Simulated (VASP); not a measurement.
# Fe2O3 (Hematite): what each functional gives, and what it costs

Which functional reproduces the measured band gap of Fe2O3 (Hematite), and what does it cost? The levels: LDA, PBEsol, PBE, r2SCAN, TB-mBJ, BLYP and HSE06. The start is a cell from a database of measured crystal structures.

Main program and level: VASP 6.6.1; LDA, spin-polarised from a ferromagnetic start; plane waves and PAW (Fe, O), in the first sound run; inputs show where later runs differ.

The experiments to compare with:

“Enhanced Degradation of Norfloxacin Under Visible Light by S-Scheme Fe2O3/g–C3N4 Heterojunctions” (2024, pmc:11547885) reports for Fe2O3, hematite (alpha), by UV-vis diffuse reflectance, Tauc plot (hydrothermally grown particles of about 200 nm): band gap (indirect optical gap from Tauc plot) about 2.03 eV [Tauc plot of diffuse reflectance with baseline correction; sharper of two slopes chosen …].

This is a report of a sequence of runs, with most program output left out.

## Step 1: Starting point

The structure is trigonal, space group R-3c (No. 167). The conventional cell has a = 5.038 Å, b = 5.038 Å, c = 13.772 Å, α = 90.00°, β = 90.00°, γ = 120.00°. Fe has 6 O at 1.95 to 2.12 Å nearest. O has 4 Fe at 1.95 to 2.12 Å nearest. Farther neighbours and most contacts between anions are not listed.

## Step 2: Bands with LDA

Levels along the symmetry lines show where the bands peak and cross; KPOINTS_OPT computes them in the converged potential. LDA, the lowest rung, knows the local density alone.

Input file INCAR:

```
SYSTEM = Fe2O3
PREC = Accurate
ENCUT = 520
EDIFF = 1E-06
NELM = 100
ISMEAR = 0
SIGMA = 0.02
LREAL = .FALSE.
ALGO = Normal
GGA = CA
NBANDS = 70
ISPIN = 2
MAGMOM = 3 3 3 3 0 0 0 0 0 0
LASPH = .TRUE.
LMAXMIX = 4
LORBIT = 11
LWAVE = .FALSE.
LCHARG = .FALSE.
KPAR = 8
```

Input file POSCAR:

```
Fe2O3
1.0
    2.5190000000      1.4543453281      4.5906666667
   -2.5190000000      1.4543453281      4.5906666667
    0.0000000000     -2.9086906562      4.5906666667
Fe O
4 6
Direct
    0.3553000000      0.3553000000      0.3553000000
    0.1447000000      0.1447000000      0.1447000000
    0.6447000000      0.6447000000      0.6447000000
    0.8553000000      0.8553000000      0.8553000000
    0.5559000000      0.9441000000      0.2500000000
    0.2500000000      0.5559000000      0.9441000000
    0.9441000000      0.2500000000      0.5559000000
    0.4441000000      0.0559000000      0.7500000000
    0.7500000000      0.4441000000      0.0559000000
    0.0559000000      0.7500000000      0.4441000000
```

Input file KPOINTS:

```
Automatic mesh
0
Gamma
4 4 4
0 0 0
```

Input file KPOINTS_OPT:

```
Line mode
12
Line-mode
Reciprocal
  0.00000000   0.00000000   0.00000000 GAMMA
  0.50000000   0.00000000   0.00000000 L

  0.50000000   0.00000000   0.00000000 L
  0.50000000   0.23357686  -0.23357686 B1

  0.76642314   0.50000000   0.23357686 B
  0.50000000   0.50000000   0.50000000 Z

  0.50000000   0.50000000   0.50000000 Z
  0.00000000   0.00000000   0.00000000 GAMMA

  0.00000000   0.00000000   0.00000000 GAMMA
  0.36678843   0.00000000  -0.36678843 X

  0.63321157   0.36678843   0.00000000 Q
  0.50000000   0.50000000   0.00000000 F

  0.50000000   0.50000000   0.00000000 F
  0.63321157   0.63321157   0.23357686 P1

  0.63321157   0.63321157   0.23357686 P1
  0.50000000   0.50000000   0.50000000 Z

  0.50000000   0.00000000   0.00000000 L
  0.76642314   0.36678843   0.36678843 P
```

PAW data sets: Fe and O (PBE family, release 64).

Started as:

```bash
mpirun -np 8 vasp_std
```

The job ended after 2 min (8 MPI ranks of Intel Xeon 6975P-C (Granite Rapids), shared host; peak memory 3.3 GiB; 13 min of CPU time).

The magnetic state follows from one typed start and may not be the lowest. Experiment finds antiferromagnetic order in this phase (below 260 K, pmc:7729397), so this ferromagnetic run describes another state. The k-mesh is coarse for a metal. The PAW data sets were made with PBE, though LDA sets exist; this is a small mismatch. At this level the cell is under a tension of 27.6 GPa, so at these settings it is away from equilibrium. Oxides and halides of Fe are often magnetic insulators, and a metal at this level, without U or exact exchange, may be an artefact.

Numbers from this step:

* SCF cycles: 16
* electrons: 68
* bands: 70
* irreducible k-points: 13
* symmetry operations: 12
* free energy (TOTEN): -82.0086 eV
* energy at zero smearing: -82.0079 eV
* Fermi energy: 3.824 eV
* pressure: -27.65 GPa
* moment of the cell, from the last line of the log: 10.12 μB
* metallic: yes

Spin up. Electronic bands along the path, in eV, zero at the Fermi level; # counts the bands kept:

```csv
point,#30,#31,#32,#33,#34,#35,#36,#37
Γ,-1.03,-0.56,-0.56,-0.21,-0.21,0.65,0.65,1.19
0.45 of the way,-1.17,-0.47,-0.39,-0.10,0.05,0.58,0.60,0.91
L,-1.55,-0.10,-0.10,0.14,0.14,0.27,0.27,0.61
0.45 of the way,-1.41,-0.43,-0.43,0.09,0.09,0.43,0.43,0.75
B1,-1.23,-0.73,-0.73,-0.05,-0.05,0.56,0.56,0.85
jump to B,-1.23,-0.73,-0.73,-0.05,-0.05,0.56,0.56,0.85
0.45 of the way,-1.24,-0.59,-0.59,0.17,0.17,0.25,0.25,0.86
Z,-1.55,-0.28,-0.28,-0.28,-0.28,0.73,0.73,0.73
0.55 of the way,-1.19,-0.56,-0.56,-0.10,-0.10,0.60,0.60,1.07
Γ,-1.03,-0.56,-0.56,-0.21,-0.21,0.65,0.65,1.19
0.45 of the way,-1.16,-0.42,-0.40,-0.13,0.26,0.44,0.51,0.77
X,-1.28,-0.81,-0.52,-0.31,0.28,0.35,0.65,0.73
jump to Q,-1.28,-0.81,-0.52,-0.31,0.28,0.35,0.65,0.73
0.55 of the way,-1.19,-0.99,-0.50,-0.36,0.09,0.37,0.72,0.77
F,-1.18,-1.01,-0.44,-0.39,-0.04,0.43,0.71,0.80
0.55 of the way,-1.17,-0.95,-0.45,-0.35,0.05,0.43,0.61,0.78
P1,-1.15,-0.84,-0.43,-0.27,0.16,0.43,0.45,0.72
0.55 of the way,-1.27,-0.57,-0.42,-0.05,0.10,0.30,0.51,0.74
Z,-1.55,-0.28,-0.28,-0.28,-0.28,0.73,0.73,0.73
jump to L,-1.55,-0.10,-0.10,0.14,0.14,0.27,0.27,0.61
0.55 of the way,-1.29,-0.48,-0.25,-0.08,0.14,0.27,0.48,0.69
P,-1.15,-0.84,-0.43,-0.27,0.16,0.43,0.45,0.72
```

Of the projections kept (Fe, O), the largest for each band there; the rest of the weight can lie on other orbitals:

```csv
point,#30,#31,#32,#33,#34,#35,#36,#37
Γ,Fe 0.58,Fe 0.73,Fe 0.73,Fe 0.62,Fe 0.62,Fe 0.64,Fe 0.64,Fe 0.58
L,Fe 0.69,Fe 0.71,Fe 0.71,Fe 0.68,Fe 0.68,Fe 0.66,Fe 0.66,Fe 0.60
B1,Fe 0.76,Fe 0.80,Fe 0.80,Fe 0.69,Fe 0.69,Fe 0.61,Fe 0.61,Fe 0.61
B,Fe 0.76,Fe 0.80,Fe 0.80,Fe 0.69,Fe 0.69,Fe 0.61,Fe 0.61,Fe 0.61
Z,Fe 0.81,Fe 0.75,Fe 0.75,Fe 0.75,Fe 0.75,Fe 0.60,Fe 0.60,Fe 0.60
Γ,Fe 0.58,Fe 0.73,Fe 0.73,Fe 0.62,Fe 0.62,Fe 0.64,Fe 0.64,Fe 0.58
```

Spin down. Electronic bands along the path, in eV, zero at the Fermi level; # counts the bands kept:

```csv
point,#19,#20,#21,#22,#23,#24,#25,#26
Γ,-0.43,-0.43,-0.43,-0.15,-0.15,-0.10,-0.10,0.07
0.45 of the way,-0.55,-0.52,-0.23,-0.19,-0.04,-0.04,0.09,0.13
L,-0.66,-0.66,0.00,0.00,0.18,0.18,0.24,0.24
0.45 of the way,-0.72,-0.72,-0.08,-0.08,0.09,0.09,0.30,0.30
B1,-0.63,-0.63,-0.26,-0.26,0.04,0.04,0.27,0.27
jump to B,-0.63,-0.63,-0.26,-0.26,0.04,0.04,0.27,0.27
0.45 of the way,-0.36,-0.36,-0.29,-0.29,0.04,0.04,0.17,0.17
Z,-0.21,-0.21,-0.21,-0.21,0.10,0.10,0.20,0.20
0.55 of the way,-0.30,-0.30,-0.26,-0.21,-0.21,-0.09,-0.09,0.10
Γ,-0.43,-0.43,-0.43,-0.15,-0.15,-0.10,-0.10,0.07
0.45 of the way,-0.64,-0.53,-0.21,-0.14,-0.07,0.00,0.10,0.23
X,-0.73,-0.64,-0.25,-0.22,0.00,0.16,0.19,0.21
jump to Q,-0.73,-0.64,-0.25,-0.22,0.00,0.16,0.19,0.21
0.55 of the way,-0.65,-0.48,-0.41,-0.32,-0.02,0.10,0.14,0.19
F,-0.57,-0.55,-0.36,-0.34,-0.03,0.10,0.11,0.18
0.55 of the way,-0.58,-0.53,-0.38,-0.28,0.02,0.10,0.10,0.22
P1,-0.58,-0.49,-0.40,-0.17,0.08,0.10,0.11,0.27
0.55 of the way,-0.33,-0.30,-0.24,-0.20,0.01,0.05,0.13,0.15
Z,-0.21,-0.21,-0.21,-0.21,0.10,0.10,0.20,0.20
jump to L,-0.66,-0.66,0.00,0.00,0.18,0.18,0.24,0.24
0.55 of the way,-0.70,-0.49,-0.29,0.00,0.11,0.14,0.19,0.28
P,-0.58,-0.49,-0.40,-0.17,0.08,0.10,0.11,0.27
```

Of the projections kept (Fe, O), the largest for each band there; the rest of the weight can lie on other orbitals:

```csv
point,#19,#20,#21,#22,#23,#24,#25,#26
Γ,Fe 0.99,Fe 0.99,Fe 0.95,Fe 0.96,Fe 0.96,Fe 0.99,Fe 0.99,Fe 0.96
L,Fe 0.96,Fe 0.96,Fe 0.89,Fe 0.89,Fe 0.92,Fe 0.92,Fe 0.95,Fe 0.95
B1,Fe 0.97,Fe 0.97,Fe 0.94,Fe 0.94,Fe 0.97,Fe 0.97,Fe 0.94,Fe 0.94
B,Fe 0.97,Fe 0.97,Fe 0.94,Fe 0.94,Fe 0.97,Fe 0.97,Fe 0.94,Fe 0.94
Z,Fe 0.99,Fe 0.99,Fe 0.99,Fe 0.99,Fe 0.99,Fe 0.99,Fe 0.88,Fe 0.88
Γ,Fe 0.99,Fe 0.99,Fe 0.95,Fe 0.96,Fe 0.96,Fe 0.99,Fe 0.99,Fe 0.96
```

Spin moment in the PAW sphere by atom:

```csv
atom,spin moment in the PAW sphere (μB)
Fe1,2.36
Fe2,2.36
Fe3,2.36
Fe4,2.36
O5,0.07
O6,0.07
O7,0.07
O8,0.07
O9,0.07
O10,0.07
```

Force by atom:

```csv
atom,x (eV/Å),y (eV/Å),z (eV/Å),size
Fe1,0.00,0.00,-1.18,1.18
Fe2,0.00,0.00,1.18,1.18
Fe3,0.00,0.00,1.18,1.18
Fe4,0.00,0.00,-1.18,1.18
O5,0.18,0.00,0.00,0.18
O6,-0.09,0.16,0.00,0.18
O7,-0.09,-0.16,0.00,0.18
O8,-0.18,0.00,0.00,0.18
O9,0.09,-0.16,0.00,0.18
O10,0.09,0.16,0.00,0.18
```

There is no gap at this level. Experiment finds 2.03 eV.

## Step 3: Bands with PBEsol

This step: PBEsol, spin-polarised from a ferromagnetic start; plane waves and PAW (Fe, O) (VASP 6.6.1).

PBEsol restores the gradient expansion of exchange and is tuned for the cells of solids.

Changes to INCAR since step 2:

```diff
@@ -9,3 +9,3 @@
 ALGO = Normal
-GGA = CA
+GGA = PS
 NBANDS = 70
```

POSCAR is that of step 2.

KPOINTS is that of step 2.

KPOINTS_OPT is that of step 2.

Started as:

```bash
mpirun -np 8 vasp_std
```

It took 2.2 min on 8 MPI ranks; peak memory 3.8 GiB.

The PAW data sets were made with PBE, which is usual practice but a small mismatch for other functionals. At this level the cell is under a tension of 13.4 GPa, so at these settings it is away from equilibrium.

Numbers from this step:

```
SCF cycles                                        : 17
free energy (TOTEN)                               : -77.9334 eV
energy at zero smearing                           : -77.9322 eV
Fermi energy                                      : 4.177 eV
pressure                                          : -13.42 GPa
moment of the cell, from the last line of the log : 13.36 μB
```

Spin up. Electronic bands along the path, in eV, zero at the Fermi level; # counts the bands kept:

```csv
point,#31,#32,#33,#34,#35,#36,#37,#38
Γ,-1.00,-1.00,-0.59,-0.59,0.27,0.27,0.83,0.83
0.45 of the way,-0.94,-0.87,-0.49,-0.34,0.20,0.22,0.53,0.54
L,-0.54,-0.54,-0.28,-0.28,-0.14,-0.14,0.25,0.25
0.45 of the way,-0.92,-0.92,-0.34,-0.34,0.05,0.05,0.39,0.39
B1,-1.25,-1.25,-0.47,-0.47,0.17,0.17,0.48,0.48
jump to B,-1.25,-1.25,-0.47,-0.47,0.17,0.17,0.48,0.48
0.45 of the way,-1.10,-1.10,-0.24,-0.24,-0.16,-0.16,0.48,0.48
Z,-0.77,-0.77,-0.77,-0.77,0.36,0.36,0.36,0.36
0.55 of the way,-1.06,-1.06,-0.52,-0.52,0.24,0.24,0.71,0.71
Γ,-1.00,-1.00,-0.59,-0.59,0.27,0.27,0.83,0.83
0.45 of the way,-0.88,-0.86,-0.56,-0.11,0.03,0.15,0.38,0.62
X,-1.38,-1.01,-0.74,-0.12,-0.06,0.28,0.39,0.59
jump to Q,-1.38,-1.01,-0.74,-0.12,-0.06,0.28,0.39,0.59
0.55 of the way,-1.59,-0.99,-0.82,-0.36,-0.01,0.38,0.41,0.62
F,-1.60,-0.89,-0.86,-0.53,0.05,0.37,0.44,0.62
0.55 of the way,-1.54,-0.89,-0.82,-0.44,0.05,0.25,0.43,0.61
P1,-1.40,-0.87,-0.73,-0.31,0.06,0.08,0.35,0.60
0.55 of the way,-1.08,-0.90,-0.51,-0.33,-0.10,0.14,0.35,0.56
Z,-0.77,-0.77,-0.77,-0.77,0.36,0.36,0.36,0.36
jump to L,-0.54,-0.54,-0.28,-0.28,-0.14,-0.14,0.25,0.25
0.55 of the way,-1.00,-0.70,-0.51,-0.27,-0.15,0.12,0.30,0.44
P,-1.40,-0.87,-0.73,-0.31,0.06,0.08,0.35,0.60
```

Of the projections kept (Fe, O), the largest for each band there; the rest of the weight can lie on other orbitals:

```csv
point,#31,#32,#33,#34,#35,#36,#37,#38
Γ,Fe 0.63,Fe 0.63,Fe 0.55,Fe 0.55,Fe 0.59,Fe 0.59,Fe 0.54,Fe 0.54
L,Fe 0.67,Fe 0.67,Fe 0.63,Fe 0.63,Fe 0.60,Fe 0.60,Fe 0.55,Fe 0.55
B1,Fe 0.74,Fe 0.74,Fe 0.63,Fe 0.63,Fe 0.56,Fe 0.56,Fe 0.56,Fe 0.56
B,Fe 0.74,Fe 0.74,Fe 0.63,Fe 0.63,Fe 0.56,Fe 0.56,Fe 0.56,Fe 0.56
Z,Fe 0.69,Fe 0.69,Fe 0.69,Fe 0.69,Fe 0.55,Fe 0.55,Fe 0.55,Fe 0.55
Γ,Fe 0.63,Fe 0.63,Fe 0.55,Fe 0.55,Fe 0.59,Fe 0.59,Fe 0.54,Fe 0.54
```

Spin down. The electronic bands at the labelled points (eV, zero at the Fermi level; # counts the bands kept):

```csv
point,#18,#19,#20,#21,#22,#23,#24,#25
Γ,-2.46,-0.27,-0.27,-0.24,0.04,0.04,0.07,0.07
0.45 of the way,-2.54,-0.37,-0.36,-0.07,0.00,0.14,0.15,0.27
L,-2.51,-0.49,-0.49,0.18,0.18,0.35,0.35,0.42
0.45 of the way,-2.60,-0.55,-0.55,0.09,0.09,0.26,0.26,0.49
B1,-2.70,-0.46,-0.46,-0.08,-0.08,0.23,0.23,0.46
jump to B,-2.70,-0.46,-0.46,-0.08,-0.08,0.23,0.23,0.46
0.45 of the way,-2.80,-0.19,-0.19,-0.10,-0.10,0.22,0.22,0.35
Z,-3.00,-0.02,-0.02,-0.02,-0.02,0.30,0.30,0.36
0.55 of the way,-2.53,-0.14,-0.14,-0.07,-0.01,-0.01,0.08,0.08
Γ,-2.46,-0.27,-0.27,-0.24,0.04,0.04,0.07,0.07
0.45 of the way,-2.51,-0.48,-0.35,-0.04,0.06,0.11,0.20,0.28
X,-2.53,-0.56,-0.47,-0.06,-0.05,0.19,0.35,0.36
jump to Q,-2.53,-0.56,-0.47,-0.06,-0.05,0.19,0.35,0.36
0.55 of the way,-2.59,-0.49,-0.31,-0.25,-0.12,0.17,0.30,0.33
F,-2.62,-0.41,-0.40,-0.20,-0.14,0.16,0.29,0.31
0.55 of the way,-2.62,-0.41,-0.38,-0.22,-0.09,0.21,0.28,0.30
P1,-2.62,-0.40,-0.33,-0.24,0.01,0.26,0.30,0.31
0.55 of the way,-2.77,-0.14,-0.13,-0.07,-0.01,0.19,0.24,0.30
Z,-3.00,-0.02,-0.02,-0.02,-0.02,0.30,0.30,0.36
jump to L,-2.51,-0.49,-0.49,0.18,0.18,0.35,0.35,0.42
0.55 of the way,-2.63,-0.52,-0.32,-0.12,0.17,0.29,0.34,0.37
P,-2.62,-0.40,-0.33,-0.24,0.01,0.26,0.30,0.31
```

Of the projections kept (Fe, O), the largest for each band there; the rest of the weight can lie on other orbitals:

```csv
point,#18,#19,#20,#21,#22,#23,#24,#25
Γ,O 0.78,Fe 0.99,Fe 0.99,Fe 0.95,Fe 0.96,Fe 0.96,Fe 0.99,Fe 0.99
L,O 0.85,Fe 0.96,Fe 0.96,Fe 0.89,Fe 0.89,Fe 0.92,Fe 0.92,Fe 0.95
B1,O 0.83,Fe 0.98,Fe 0.98,Fe 0.93,Fe 0.93,Fe 0.97,Fe 0.97,Fe 0.94
B,O 0.83,Fe 0.98,Fe 0.98,Fe 0.93,Fe 0.93,Fe 0.97,Fe 0.97,Fe 0.94
Z,O 0.75,Fe 0.99,Fe 0.99,Fe 0.99,Fe 0.99,Fe 1.00,Fe 1.00,Fe 0.88
Γ,O 0.78,Fe 0.99,Fe 0.99,Fe 0.95,Fe 0.96,Fe 0.96,Fe 0.99,Fe 0.99
```

Spin moment in the PAW sphere by atom:

```csv
atom,spin moment in the PAW sphere (μB)
Fe1,3.04
Fe2,3.04
Fe3,3.04
Fe4,3.04
O5,0.14
O6,0.14
O7,0.14
O8,0.14
O9,0.14
O10,0.14
```

Force by atom:

```csv
atom,x (eV/Å),y (eV/Å),z (eV/Å),size
Fe1,0.000,0.000,-0.997,0.997
Fe2,0.000,0.000,0.997,0.997
Fe3,0.000,0.000,0.997,0.997
Fe4,0.000,0.000,-0.997,0.997
O5,0.111,0.000,0.000,0.111
O6,-0.055,0.096,0.000,0.111
O7,-0.055,-0.096,0.000,0.111
O8,-0.111,0.000,0.000,0.111
O9,0.055,-0.096,0.000,0.111
O10,0.055,0.096,0.000,0.111
```

There is no gap at this level. Experiment finds 2.03 eV.

## Step 4: Bands with PBE

This step: PBE, spin-polarised from a ferromagnetic start; plane waves and PAW (Fe, O) (VASP 6.6.1).

PBE, the usual starting point, adds the gradient of the density.

Changes to INCAR since step 3:

```diff
@@ -9,3 +9,3 @@
 ALGO = Normal
-GGA = PS
+GGA = PE
 NBANDS = 70
```

POSCAR is that of step 3.

KPOINTS is that of step 3.

KPOINTS_OPT is that of step 3.

Started as:

```bash
mpirun -np 8 vasp_std
```

Run time: 2 min. Hardware: 8 MPI ranks; peak memory 3.8 GiB.

At this level the cell is under a tension of 5.2 GPa, so at these settings it is away from equilibrium.

Spin up. The electronic bands at the labelled points (eV, zero at the Fermi level; # counts the bands kept):

```csv
point,#31,#32,#33,#34,#35,#36,#37,#38
Γ,-1.03,-1.03,-0.62,-0.62,0.26,0.26,0.81,0.81
0.45 of the way,-0.97,-0.90,-0.51,-0.37,0.18,0.20,0.51,0.52
L,-0.56,-0.56,-0.30,-0.30,-0.17,-0.17,0.23,0.23
0.45 of the way,-0.94,-0.94,-0.36,-0.36,0.02,0.02,0.37,0.37
B1,-1.28,-1.28,-0.49,-0.49,0.15,0.15,0.46,0.46
jump to B,-1.28,-1.28,-0.49,-0.49,0.15,0.15,0.46,0.46
0.45 of the way,-1.12,-1.12,-0.26,-0.26,-0.18,-0.18,0.46,0.46
Z,-0.79,-0.79,-0.79,-0.79,0.34,0.34,0.34,0.34
0.55 of the way,-1.09,-1.09,-0.55,-0.55,0.22,0.22,0.68,0.68
Γ,-1.03,-1.03,-0.62,-0.62,0.26,0.26,0.81,0.81
0.45 of the way,-0.91,-0.88,-0.59,-0.14,0.01,0.13,0.36,0.60
X,-1.41,-1.04,-0.76,-0.14,-0.09,0.25,0.37,0.57
jump to Q,-1.41,-1.04,-0.76,-0.14,-0.09,0.25,0.37,0.57
0.55 of the way,-1.63,-1.01,-0.84,-0.39,-0.04,0.36,0.39,0.60
F,-1.65,-0.91,-0.89,-0.56,0.03,0.34,0.42,0.60
0.55 of the way,-1.59,-0.91,-0.84,-0.46,0.03,0.23,0.41,0.59
P1,-1.44,-0.89,-0.75,-0.33,0.03,0.06,0.33,0.57
0.55 of the way,-1.11,-0.92,-0.53,-0.35,-0.12,0.12,0.33,0.53
Z,-0.79,-0.79,-0.79,-0.79,0.34,0.34,0.34,0.34
jump to L,-0.56,-0.56,-0.30,-0.30,-0.17,-0.17,0.23,0.23
0.55 of the way,-1.03,-0.72,-0.53,-0.28,-0.18,0.10,0.27,0.42
P,-1.44,-0.89,-0.75,-0.33,0.03,0.06,0.33,0.57
```

Of the projections kept (Fe, O), the largest for each band there; the rest of the weight can lie on other orbitals:

```csv
point,#31,#32,#33,#34,#35,#36,#37,#38
Γ,Fe 0.62,Fe 0.62,Fe 0.55,Fe 0.55,Fe 0.59,Fe 0.59,Fe 0.53,Fe 0.53
L,Fe 0.66,Fe 0.66,Fe 0.63,Fe 0.63,Fe 0.60,Fe 0.60,Fe 0.55,Fe 0.55
B1,Fe 0.73,Fe 0.73,Fe 0.63,Fe 0.63,Fe 0.56,Fe 0.56,Fe 0.56,Fe 0.56
B,Fe 0.73,Fe 0.73,Fe 0.63,Fe 0.63,Fe 0.56,Fe 0.56,Fe 0.56,Fe 0.56
Z,Fe 0.68,Fe 0.68,Fe 0.68,Fe 0.68,Fe 0.55,Fe 0.55,Fe 0.55,Fe 0.55
Γ,Fe 0.62,Fe 0.62,Fe 0.55,Fe 0.55,Fe 0.59,Fe 0.59,Fe 0.53,Fe 0.53
```

There is no gap at this level. Experiment finds 2.03 eV.

[end of part 1 of 2]

[Lines on the potential files, build, host, timing and source positions are cut from VASP's logs without a mark.]

[Logs are printed without paths, hosts, clocks, repeated set-up lines and the standing remarks that a program may print on its own settings, such as how far it seeks lower states.]

[Hosts, paths, dates, database ids (printed as entryN), source tags and the programs' standing remarks are cut or masked in the printed files.]

[A measured line is paired with the nearest computed mode of its activity, which favours agreement.]

[In band tables of VASP the shares of atoms and orbitals are scaled to a sum of 1 inside the atoms' spheres.]
